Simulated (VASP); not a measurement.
# TiAu under changes of volume

One of the cells (17.206 Å³/atom); the others are scaled copies at fixed shape and fractional positions:

```
CELL_PARAMETERS angstrom
4.64564 0.00000 0.00000
0.00000 2.97477 0.00000
0.00000 0.00000 4.98028
ATOMIC_POSITIONS crystal
Au 0.75000 0.50000 0.67589
Au 0.25000 0.50000 0.32411
Ti 0.75000 0.00000 0.17981
Ti 0.25000 0.00000 0.82019
```

The cell is a database's computed one.

- Program: VASP 6.6.1
- Functional: PBEsol
- Potentials or basis: VASP PAW PBE potentials, release 64 (Au, Ti_sv)
- Cutoff: 520 eV
- k mesh: 6 × 9 × 6
- Occupations: fermi-dirac, width 0.05 eV
- Spin: no spin polarisation

```csv
volume (Å³/atom),energy over the lowest point (meV/atom),pressure (GPa),largest force (eV/Å)
15.857,4.00,3.7,0.240
16.194,0.00,0.1,0.275
16.532,3.31,-3.2,0.306
17.206,28.61,-8.7,0.354
17.544,?,?,?
17.881,74.25,-12.9,0.386
```

Problem. What does the run at 17.544 Å³/atom give?

Solution. Energy over the lowest point 49.19 meV/atom; pressure -10.9 GPa; largest force 0.371 eV/Å.

Worked out: A Birch-Murnaghan fit of order 3 (a polynomial in V^(-2/3)) to the other rows has its minimum at 16.20 Å³/atom with B0 = V·E''(V) = 166 GPa and B' = 4.9 at fixed shape and positions, which overstates the stiffness. It gives 49.23 meV/atom at 17.544 Å³/atom, against the run's 49.19, and -dE/dV = -10.9 GPa, against -10.9.

Energies are extrapolated to zero smearing.

Caveats: the PAW data sets were made with another functional, which shifts forces and pressure a little.

Timing: 6 timed runs behind this (PBEsol equation of state; inputs of 4 atoms) needed 54 to 64 s of wall time each (median 59 s), on one MPI rank of Intel Xeon 6975P-C (Granite Rapids). Launch command: `mpirun -np 1 vasp_std > vasp.out`. The hosts were shared with other jobs.
